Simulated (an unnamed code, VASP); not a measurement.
**SnTe: VASP beside the unnamed code**

One calculation is typed for both programs; each brings its own data sets. How far apart do they land? The structure shown is the end of the unnamed-code relaxation below.

Program: the unnamed code. Level of theory: plane waves, with VASP 6.6.1 beside it; LDA. Results are calculated unless marked as measured.

### Step 1. Starting point

The structure is tetragonal, space group I4/mmm (No. 139). Conventional cell: a = 4.411 Å, b = 4.411 Å, c = 5.986 Å, α = 90.00°, β = 90.00°, γ = 90.00°. Nearest to Sn lie 6 Te at 2.99 to 3.12 Å. Te has 6 Sn at 2.99 to 3.12 Å nearest. Farther neighbours and most contacts between anions are not listed.

Coordinates:

```cif
data_structure
_symmetry_space_group_name_H-M 'P 1'
_symmetry_Int_Tables_number 1
_cell_length_a 4.3231
_cell_length_b 4.3231
_cell_length_c 4.4115
_cell_angle_alpha 59.322
_cell_angle_beta 59.322
_cell_angle_gamma 61.357
_cell_volume 58.25
loop_
_atom_site_label
_atom_site_type_symbol
_atom_site_fract_x
_atom_site_fract_y
_atom_site_fract_z
_atom_site_occupancy
Sn1 Sn 0.00000 0.00000 0.00000 1
Te2 Te 0.50000 0.50000 0.50000 1
```

### Step 2. The unnamed code: relaxation, LDA

The unnamed code runs on its PAW soft_1 files.

This run makes the geometry at which the two programs are then compared.

input.yaml

```yaml
crystal:
  lattice:
    - [0.0, 3.1193732932, 2.9931314189]
    - [3.1193732932, 0.0, 2.9931314189]
    - [3.1193732932, 3.1193732932, 0.0]
  atoms:
    - { symbol: Sn, position: [0.0, 0.0, 0.0] }
    - { symbol: Te, position: [0.5, 0.5, 0.5] }
  conventional_axes: [[-1, 1, 1], [1, -1, 1], [1, 1, -1]]
kpoints:
  mp_grid: { grid: [12, 12, 12] }
hamiltonian:
  xc: lda
  pseudopotentials: { kind: paw, paw: { folder: soft_1 }, xc_functional: pbe }
scf:
  occupations: { method: gaussian, width: 0.01 }
output:
  forces: true
  stress: true
  eigenvalues: true
relax:
  adjacent_minimum: "off"
  f_tol: 0.001
  max_steps: 60
  cell: { stress_tol: 0.01, fix: [c, angles] }
```

The run is started by

```
> dft run input.yaml --threads 4 --pin off --max-ram 10240MiB --backend cpu --events-out ev --progress --plain --runs-dir out
```

Numbers of over 12 decimals in the logs are rounded to 6 here.

The log of the run:

```text
Engine: dft, aarch64-unknown-linux-gnu
Pseudopotentials: kind: paw
Pseudopotential: Sn, paw, valence charge 14, recommended cutoff 420 eV (normal), soft_1/Sn.paw
Pseudopotential: Te, paw, valence charge 16, recommended cutoff 420 eV (normal), soft_1/Te.paw
Functional definition: SPW92
  exchange = slater_x
  correlation = pw_c
Crystal: 2 atoms, lattice volume = 58.249 Å³
Basis set: ecut = 420 eV, 1155 PW (Γ)
Bands: 19, of which v1, the nominal top of the filled ones, is band 15 counted from 1 (14 counted from 0)
Symmetry: 16 space group operations
Space group: I4/mmm (ITA 139), of the structure as read, at distance tolerance 3.9e-5 Å
k-points: 163 of 1728
Non-local potential: Sn, projectors of the file, l = 0: 2, l = 1: 2, l = 2: 2, l = 3: 1
Non-local potential: Te, projectors of the file, l = 0: 2, l = 1: 2, l = 2: 2, l = 3: 1
PAW form: soft (Blöchl's): semilocal exchange-correlation on the pseudo side does not see the compensation charge
PAW frozen core: Sn, regenerated for the run's functional, and the local potential with it (the file was generated under x = pbe(κ = 0.804, μ = 0.219515), c = pbe(β = 0.066725))
PAW frozen core: Te, regenerated for the run's functional, and the local potential with it (the file was generated under x = pbe(κ = 0.804, μ = 0.219515), c = pbe(β = 0.066725))
PAW one-centre angular grid: Sn, 590 points (default); XC on 64 Gauss nodes
PAW one-centre angular grid: Te, 590 points (default); XC on 64 Gauss nodes
Initial density: superposition of atomic densities (chi_scale 0.1, normalization cell, long waves kept (reshape's long-wave potential 0.00 eV rms))
Initial wavefunctions: pseudopotential atomic-orbital guess
Functional: x = slater, c = lda
SCF iter   1: F=—  HF=-12707.372320 eV  |F-HF|=—  |Δ(HF+E_count)|=         —  Δρ=1.12e-2  dr2=7.31e-2  ethr=3.10e-3  ⟨swp⟩=7.6  Hψ=18541  notcnv=0
preconditioner: auto → none  [insulator: Δε(μ)=0.309 eV  Ē_g=17.034 eV  σ=0.010 eV  W_gap=1.00  n_scr=14 (ndim 8)  ℏωp=21.8 eV  f_vac=0.000  D(μ)=0.00/eV (n_scr^D=0)  ε∞_Penn≈2.6]
SCF iter   2: F=—  HF=-12707.359808 eV  |F-HF|=—  |Δ(HF+E_count)|=   1.25e-2  Δρ=5.23e-3  dr2=1.67e-2  ethr=2.44e-4  ⟨swp⟩=2.2  Hψ=5479  notcnv=0
SCF iter   3: F=—  HF=-12707.358316 eV  |F-HF|=—  |Δ(HF+E_count)|=   1.49e-3  Δρ=3.93e-4  dr2=7.05e-5  ethr=5.57e-5  ⟨swp⟩=2.7  Hψ=4833  notcnv=0
SCF iter   4: F=—  HF=-12707.358329 eV  |F-HF|=—  |Δ(HF+E_count)|=   1.36e-5  Δρ=1.21e-4  dr2=4.00e-6  ethr=2.35e-7  ⟨swp⟩=2.0  Hψ=5764  notcnv=0
SCF iter   5: F=—  HF=-12707.358329 eV  |F-HF|=—  |Δ(HF+E_count)|=   1.32e-7  Δρ=2.55e-5  dr2=3.10e-7  ethr=1.33e-8  ⟨swp⟩=2.0  Hψ=5424  notcnv=0
SCF iter   6: F=-12707.358329 eV  HF=-12707.358329 eV  |F-HF|=1.82e-11  |Δ(HF+E_count)|=   1.91e-7  Δρ=3.73e-6  dr2=3.83e-9  ethr=3.33e-10  ⟨swp⟩=6.8  Hψ=16247  notcnv=0
SCF 1 converged in 6 iterations: F = -12707.358329 eV  dr2 = 3.83e-9
  greatest PAW one-centre occupation: 0.999 electrons in one spin orbital (limit 2), on the Te atom at site 1 (counted from 0), in its partial waves of l = 2
relax step   1: F+E_penalty+E_count = -12707.35832913 eV  Δ(F+E_penalty+E_count) = +0.000e0 eV  max|allowed force component| = 1.341e-29 eV/Å  Δτ_max = 0.0000 Å  P = +2.485 GPa  Ω = 58.249 Å³  fix = [c, alpha, beta, gamma]  reactions: c +7.445 GPa  (6 SCF iters, dr2 threshold 1.00e-7 eV, accepted)
Initial density: handed on by an earlier stage of this run
Initial wavefunctions: pseudopotential atomic-orbital guess (no wavefunctions were taken with the density)
iter 1 solved again at ethr=3.24e-7 eV; its pass at ethr=3.10e-3 eV (dr2=9.72e-5 eV) is discarded
SCF iter   1: F=—  HF=-12707.358330 eV  |F-HF|=—  |Δ(HF+E_count)|=         —  Δρ=3.84e-6  dr2=3.59e-9  ethr=3.24e-7  ⟨swp⟩=3.0  Hψ=27375  notcnv=0
eigensolver tolerance schedule: the retry pair's looser diagonalisation over-reported the residual by 27107.29 of it (diagonalisation noise at an unbounded share of the residual, at the tolerance the schedule requests for it); recorded, not acted on — ethr = c·dr2/N_el stays at c = 1.0e-1
preconditioner: auto → none  [insulator: Δε(μ)=0.282 eV  Ē_g=17.066 eV  σ=0.010 eV  W_gap=1.00  n_scr=14 (ndim 8)  ℏωp=21.8 eV  f_vac=0.003  D(μ)=0.00/eV (n_scr^D=0)  ε∞_Penn≈2.6]
SCF iter   2: F=—  HF=-12707.358329 eV  |F-HF|=—  |Δ(HF+E_count)|=   1.05e-6  Δρ=1.80e-6  dr2=7.04e-10  ethr=1.20e-11  ⟨swp⟩=3.1  Hψ=8006  notcnv=0
SCF iter   3: F=—  HF=-12707.358329 eV  |F-HF|=—  |Δ(HF+E_count)|=  5.68e-10  Δρ=4.04e-7  dr2=5.69e-11  ethr=2.35e-12  ⟨swp⟩=2.0  Hψ=5529  notcnv=0
SCF iter   4: F=—  HF=-12707.358329 eV  |F-HF|=—  |Δ(HF+E_count)|=  3.64e-12  Δρ=1.39e-7  dr2=4.97e-12  ethr=1.90e-13 (applied; sched 1.00e-12)  ⟨swp⟩=2.0  Hψ=4627  notcnv=0
iter 5 did not close the SCF: its close was put off for the readings that it lacked (scf_convergence_deferred on its scf_iter line)
SCF iter   5: F=-12707.358329 eV  HF=-12707.358329 eV  |F-HF|=1.82e-12  |Δ(HF+E_count)|=  7.28e-12  Δρ=7.72e-9  dr2=2.43e-14  ethr=1.66e-14 (applied; sched 1.00e-12)  ⟨swp⟩=3.0  Hψ=4777  notcnv=0
iter 6 did not close the SCF: its close was put off for the readings that it lacked (scf_convergence_deferred on its scf_iter line)
SCF iter   6: F=-12707.358329 eV  HF=-12707.358329 eV  |F-HF|=0.00e0  |Δ(HF+E_count)|=  1.82e-12  Δρ=2.12e-9  dr2=1.08e-15  ethr=2.67e-15 (applied; sched 1.00e-12)  ⟨swp⟩=1.0  Hψ=3104  notcnv=0
iter 7 did not close the SCF: its close was put off for the readings that it lacked (scf_convergence_deferred on its scf_iter line)
SCF iter   7: F=-12707.358329 eV  HF=-12707.358329 eV  |F-HF|=3.64e-12  |Δ(HF+E_count)|=    0.00e0  Δρ=1.21e-9  dr2=5.65e-16  ethr=2.67e-15 (applied; sched 1.00e-12)  ⟨swp⟩=1.0  Hψ=3097  notcnv=0
iter 8 did not close the SCF: its close was put off for the readings that it lacked (scf_convergence_deferred on its scf_iter line)
SCF iter   8: F=-12707.358329 eV  HF=-12707.358329 eV  |F-HF|=0.00e0  |Δ(HF+E_count)|=  3.64e-12  Δρ=2.58e-10  dr2=2.68e-17  ethr=2.67e-15 (applied; sched 1.00e-12)  ⟨swp⟩=1.0  Hψ=3097  notcnv=0
SCF iter   9: F=-12707.358329 eV  HF=-12707.358329 eV  |F-HF|=1.82e-12  |Δ(HF+E_count)|=  1.82e-12  Δρ=2.08e-10  dr2=1.32e-17  ethr=1.00e-12  ⟨swp⟩=2.0  Hψ=9246  notcnv=0
SCF 2 converged in 9 iterations: F = -12707.358329 eV  dr2 = 1.32e-17
relax step   2: F+E_penalty+E_count = -12707.35832913 eV  Δ(F+E_penalty+E_count) = -1.375e-9 eV  max|allowed force component| = 1.341e-29 eV/Å  Δτ_max = 0.0000 Å  P = +2.485 GPa  Ω = 58.249 Å³  fix = [c, alpha, beta, gamma]  reactions: c +7.445 GPa  stress off target by 5.55e-3 GPa on what of the cell is left free  SCF on the basis re-selected at this cell (its energy is not comparable with the rows above)  (9 SCF iters)
basis re-selected at this cell: Δ(F+E_penalty+E_count) = -1.375e-9 eV, ΔP = -0.000 GPa vs the last step (what re-selecting the basis moved, of the pressure what is left beyond the Pulay correction that the steps carried, after the strain that the cell walked since its last selection, with what the two solves' SCF thresholds leave and, on support functions, any second-order correction that the steps lacked; it is no m [...]
SCF converged after 9 iterations
Free energy (F): -12707.358329 eV
Harris-Foulkes:  -12707.358329 eV  (|F-HF|=1.82e-12)
Internal energy: -12707.358329 eV  (E = F + TS)
E sigma→0 (E₀):  -12707.358329 eV
Fermi energy:    10.484575 eV
--- Per-component energies (eV) ---
  E_band       = -332.213991
  E_kinetic    = 343.211240
  E_local      = -2585.709214  (includes V_loc(G=0)·N_el)
  E_nonlocal   = 221.675985
  E_hartree    = 1298.177145
  E_xc         = -248.287059
  E_vxc        = -185.212531  (∫ρ·V_xc dr)
  E_paw        = -8743.260327  (= ΣΔE_a)
  E_vpaw       = -722.534113  (= ΣTr[D̂ρ^β])
  E_aug_tail   = 0.000349  (compensation charges beyond the density's cutoff)
  E_ewald      = -2994.269983
  E_core_change = 1.103533  (= ΣΔE_core)
  E_smearing   = -0.000000  (= −TS)
  E_closure    = 0.000000  (closes the sum)
  Σ components = -12707.358329   (vs F -12707.358329, Δ=0.00e0)
--- Forces (eV/Å), atoms counted from 1 ---
  atom   1  Sn    -0.00000000     0.00000000     0.00000000
  atom   2  Te     0.00000000     0.00000000     0.00000000
  max |Σ_I F_I| component: 2.37e-29 eV/Å
--- Stress (GPa, compression-positive) ---
        0.005547       0.000000       0.000000
        0.000000       0.005547       0.000000
        0.000000       0.000000       7.444639
  P = ⅓ Tr σ = 2.4852 GPa (24.852 kbar)
--- Band table (eV; the first three rows and the last of 163) ---
  k-point 0: bands = [... 11 lower, 5.9501, 7.8475, 8.3351, 8.3351, 13.5721, 13.5721, 14.6894, 15.1111]
  k-point 1: bands = [... 11 lower, 5.4913, 7.9811, 8.3328, 8.5723, 13.2288, 13.2333, 14.2615, 15.1116]
  k-point 2: bands = [... 11 lower, 4.5749, 8.1051, 8.3333, 9.1039, 12.5250, 12.5340, 13.4505, 15.1615]
  k-point 162: bands = [... 11 lower, 3.6600, 4.3554, 6.3334, 6.3334, 12.3285, 15.5874, 15.5874, 17.7915]
--- Relaxed structure (1 steps of the walk, 1 accepted, 1 SCFs on fresh bases) ---
  F+E_penalty+E_count = -12707.35832913 eV   max|allowed force component| = 1.341e-29 eV/Å   (the final SCF, on the basis selected at the relaxed cell)
  cell:  # Å, volume = 58.2493 Å³
    - [0.0, 3.1193732932, 2.9931314189]
    - [3.1193732932, 0.0, 2.9931314189]
    - [3.1193732932, 3.1193732932, 0.0]
  atoms:
    - { symbol: Sn, position: [0.0, 0.0, 0.0] }
    - { symbol: Te, position: [0.5, 0.5, 0.5] }
```

Wall time 5.9 s (4 threads of Arm Neoverse V1, shared host); peak memory 0.46 GiB.

Reading the cycles: dr2 is the Hartree energy of the density residual (eV), the measure of convergence; HF is the Harris–Foulkes estimate of the energy, which meets the free energy F at convergence.

### Step 3. VASP: single point, LDA, pair 1

The same cell, functional (in two slightly different forms), mesh and smearing now go to VASP, with its own data sets.

Lines of VASP's logs that name or quote its potential files are left out.

INCAR

```
SYSTEM = SnTe
PREC = Accurate
ENCUT = 500
EDIFF = 1E-06
NELM = 120
ISMEAR = 0
SIGMA = 0.01
LREAL = .FALSE.
ALGO = Normal
GGA = PW92
NBANDS = 16
LORBIT = 11
LWAVE = .FALSE.
LCHARG = .FALSE.
ISIF = 2
LASPH = .TRUE.
GGA_COMPAT = .FALSE.
EFERMI = MIDGAP
KPAR = 2
```

POSCAR

```
SnTe
1.0
    0.0000000000      3.1193732932      2.9931314189
    3.1193732932      0.0000000000      2.9931314189
    3.1193732932      3.1193732932      0.0000000000
Sn Te
1 1
Direct
    0.0000000000      0.0000000000      0.0000000000
    0.5000000000      0.5000000000      0.5000000000
```

KPOINTS

```
Automatic mesh
0
Gamma
12 12 12
0 0 0
```

Potentials, in the order of the species: Sn_d and Te (LDA family, release 64).

The run is started by

```
> mpirun -np 2 vasp_std
```

The log of the run:

```text
[banner, memory and clock lines left out]
running    2 mpi-ranks, on    1 nodes
 distrk:  each k-point on    1 cores,    2 groups
 distr:  one band on    1 cores,    1 groups

 POSCAR found type information on POSCAR SnTe
 POSCAR found :  2 types and       2 ions
|                                                                             |
|               ----> ADVICE to this user running VASP <----                  |
|                                                                             |
|     You enforced a specific xc type in the INCAR file but a different       |
|     [... a line on the potential file left out ...]
|     I HOPE YOU KNOW WHAT YOU ARE DOING!                                     |
|                                                                             |

 LDA part: xc-table for (Slater(with rela. corr.)+PW92), standard interpolation
 POSCAR, INCAR and KPOINTS ok, starting setup
 FFT: planning ... GRIDC
 FFT: planning ... GRID_SOFT
 FFT: planning ... GRID
 WAVECAR not read
 entering main loop
       N       E                     dE             d eps       ncg     rms          rms(c)
DAV:   1     0.122798311294E+03    0.12280E+03   -0.95197E+03  5256   0.144E+03
DAV:   2     0.142884420000E+01   -0.12137E+03   -0.11860E+03  5712   0.353E+02
DAV:   3    -0.854846241796E+01   -0.99773E+01   -0.99047E+01  6664   0.879E+01
DAV:   4    -0.881145372575E+01   -0.26299E+00   -0.26295E+00  6328   0.156E+01
DAV:   5    -0.882305165707E+01   -0.11598E-01   -0.11598E-01  7880   0.303E+00    0.557E+00
DAV:   6    -0.877689922409E+01    0.46152E-01   -0.87008E-02  7504   0.221E+00    0.349E+00
DAV:   7    -0.877143108522E+01    0.54681E-02   -0.39461E-02  6928   0.113E+00    0.571E-01
DAV:   8    -0.877038952396E+01    0.10416E-02   -0.69501E-03  6616   0.686E-01    0.161E-01
DAV:   9    -0.877042934427E+01   -0.39820E-04   -0.49690E-04  7008   0.211E-01    0.589E-02
DAV:  10    -0.877041463284E+01    0.14711E-04   -0.57905E-05  6728   0.731E-02    0.250E-02
DAV:  11    -0.877041516095E+01   -0.52812E-06   -0.12637E-05  6984   0.339E-02    0.680E-03
DAV:  12    -0.877041489716E+01    0.26379E-06   -0.11404E-06  3832   0.128E-02
   1 F= -.87704149E+01 E0= -.87704149E+01  d E =-.142629E-75
```

Hardware: 2 MPI ranks of Intel Xeon Platinum 8488C (Sapphire Rapids), shared host.

OUTCAR, selected parts (step 3):

```text
ion  position               nearest neighbor table
   1  0.000  0.000  0.000-   2 2.99   2 2.99   2 3.12   2 3.12   2 3.12   2 3.12
   2  0.500  0.500  0.500-   1 2.99   1 2.99   1 3.12   1 3.12   1 3.12   1 3.12

  LATTYP: Found a body centered tetragonal cell.
 ALAT       =     4.4114600173
 C/A-ratio  =     1.3569799600

 Subroutine GETGRP returns: Found 16 space group operations
 (whereof 16 operations were pure point group operations)

The static configuration has the point symmetry D_4h.

 Found    163 irreducible k-points:

   k-points           NKPTS =    163   k-points in BZ     NKDIM =    163   number of bands    NBANDS=     16

   dimension x,y,z NGX =    32 NGY =   32 NGZ =   32
   dimension x,y,z NGXF=    64 NGYF=   64 NGZF=   64

   ENCUT  =  500.0 eV  36.75 Ry    6.06 a.u.   7.88  7.88  8.04*2*pi/ulx,y,z

   NELECT =      20.0000    total number of electrons

 k-points in reciprocal lattice and weights: Automatic mesh
   0.00000000  0.00000000  0.00000000       0.001
   0.08333333  0.00000000  0.00000000       0.005
   0.16666667  0.00000000  0.00000000       0.005
   0.25000000  0.00000000  0.00000000       0.005
   0.33333333  0.00000000  0.00000000       0.005
   0.41666667 -0.00000000  0.00000000       0.005
   0.50000000  0.00000000  0.00000000       0.002
   0.08333333  0.08333333  0.00000000       0.001
   0.16666667  0.08333333  0.00000000       0.005
[...]
-0.33333333  0.16666667  0.50000000       0.002
  -0.25000000  0.25000000  0.50000000       0.001

 average (electrostatic) potential at core
       1 -99.5300       2 -87.9721

 E-fermi :   7.6703

 k-point     1 :       0.0000    0.0000    0.0000
  band No.  band energies     occupation
    ...
      6      -5.7046      2.00000
      7       3.1948      2.00000
      8       5.0285      2.00000
      9       5.5167      2.00000
     10       5.5167      2.00000
     11      10.7544      0.00000
     12      10.7544      0.00000
     13      11.8745      0.00000
     14      12.2391      0.00000
     15      12.2391      0.00000
    ...

 k-point     2 :       0.0833    0.0000    0.0000
  band No.  band energies     occupation
    ...
      6      -5.6392      2.00000
      7       2.7242      2.00000
      8       5.1643      2.00000
      9       5.5143      2.00000
     10       5.7626      2.00000
     11      10.4067      0.00000
     12      10.4141      0.00000
     13      11.4391      0.00000
     14      12.2520      0.00000
     15      12.4082      0.00000
    ...

 k-point     3 :       0.1667    0.0000    0.0000
  band No.  band energies     occupation
    ...
      6      -5.4471      2.00000
      7       1.7953      2.00000
      8       5.2870      2.00000
      9       5.5146      2.00000
     10       6.3046      2.00000
     11       9.6993      0.00000
     12       9.7147      0.00000
     13      10.6277      0.00000
     14      12.3121      0.00000
     15      12.8729      0.00000
    ...

  Total        0.0187281      0.0187281      2.7364592      0.0000000     -0.0000000      0.0000000
  in kB        0.5151251      0.5151251     75.2677742      0.0000000     -0.0000000      0.0000000
  external PRESSURE =      25.4326748 kB  Pullay stress =       0.0000000 kB

  energy-cutoff  :      500.00
  volume of cell :       58.25
      direct lattice vectors                 reciprocal lattice vectors
     0.000000000  3.119373293  2.993131419    -0.160288607  0.160288607  0.167049130
     3.119373293  0.000000000  2.993131419     0.160288607 -0.160288607  0.167049130
     3.119373293  3.119373293  0.000000000     0.160288607  0.160288607 -0.167049130

 POSITION                                       TOTAL-FORCE (eV/Angst)
 -----------------------------------------------------------------------------------
      0.00000      0.00000      0.00000        -0.000000      0.000000      0.000000
      3.11937      3.11937      2.99313         0.000000     -0.000000     -0.000000
 -----------------------------------------------------------------------------------
    total drift:                                0.000000     -0.000000     -0.000000

  FREE ENERGIE OF THE ION-ELECTRON SYSTEM (eV)
  ---------------------------------------------------
  free  energy   TOTEN  =        -8.7704148972 eV

  energy  without entropy=       -8.7704148972  energy(sigma->0) =       -8.77041490

 total charge
# of ion       s       p       d       tot
------------------------------------------
    1        1.369   0.818   9.996  12.183
    2        1.392   1.988   0.041   3.421
--------------------------------------------------
tot          2.761   2.806  10.037  15.604

[... 3 further parts left out ...]
```

The gap is read on the k-mesh alone, so it is an upper bound where the band edges lie off the mesh.

### Step 4. Side by side

Known differences besides the potentials themselves: the data sets hold 30 valence electrons in the unnamed code (on its PAW soft_1 files) and 20 in VASP; the cutoff is 420 eV in the unnamed code and 500 eV in VASP; VASP's log shows a relativistic correction to its local exchange, the unnamed code's none; the unnamed code's pressure holds a Pulay correction, VASP's none. Total energies have different zeros and are not compared.

Compared:

| quantity | unnamed code | VASP | difference |
| --- | --- | --- | --- |
| pressure (GPa) | 2.49 | 2.54 | -0.06 |
| gap on the k mesh (eV) | 0.282 | 0.257 | +0.025 |

A gap on the mesh is an upper bound, since the band edges may lie between its points.

### Step 5. The unnamed code: relaxation, LDA

This run makes the geometry at which the two programs are then compared. The cell compared in this pair holds 58.86 Å³, against 58.25 Å³ for the pair before.

The structure compared here is the end of the unnamed-code relaxation.

input.yaml, as its differences from that of step 2:

```diff
@@ -2,5 +2,5 @@
   lattice:
-    - [0.0, 3.1193732932, 2.9931314189]
-    - [3.1193732932, 0.0, 2.9931314189]
-    - [3.1193732932, 3.1193732932, 0.0]
+    - [0.0, 3.1188452236, 3.0243098712]
+    - [3.1188452236, 0.0, 3.0243098712]
+    - [3.1188452236, 3.1188452236, 0.0]
   atoms:
```

The run is started by

```
> dft run input.yaml --threads 4 --pin off --max-ram 10240MiB --backend cpu --events-out ev --progress --plain --runs-dir out
```

The log of the run:

```text
[...]
Crystal: 2 atoms, lattice volume = 58.836 Å³
Basis set: ecut = 420 eV, 1187 PW (Γ)
Bands: 19, of which v1, the nominal top of the filled ones, is band 15 counted from 1 (14 counted from 0)
Symmetry: 16 space group operations
[...]
k-points: 163 of 1728
[...]
k-point 162: bands = [... 11 lower, 3.5472, 4.2801, 6.2415, 6.2415, 12.2240, 15.3922, 15.3922, 17.4261]
--- Relaxed structure (2 steps of the walk, 2 accepted, 1 SCFs on fresh bases) ---
[...]
cell:  # Å, volume = 58.8560 Å³
    - [0.0, 3.119373, 3.0243098712]
    - [3.119373, 0.0, 3.0243098712]
    - [3.119373, 3.119373, 0.0]
  atoms:
    - { symbol: Sn, position: [0, 0, 0] }
    - { symbol: Te, position: [0.5, 0.5, 0.5] }
[key lines of the parts left out:]
SCF converged after 9 iterations
Free energy (F): -12707.382314 eV
Fermi energy:    10.333927 eV
P = ⅓ Tr σ = 1.7474 GPa (17.474 kbar)
```

Elapsed: 8.4 s, on 4 threads of Arm Neoverse V1, shared host; peak memory 0.47 GiB.

(Continued in part 2 of 2.)

[Lines on the potential files, build, host, timing and source positions are cut from VASP's logs without a mark.]

[Logs are printed without paths, hosts, clocks, repeated set-up lines and the standing remarks that a program may print on its own settings, such as how far it seeks lower states.]

[Hosts, paths, dates, database ids (printed as entryN), source tags and the programs' standing remarks are cut or masked in the printed files.]

[VASP runs that did not converge can be left out without a line of their own.]
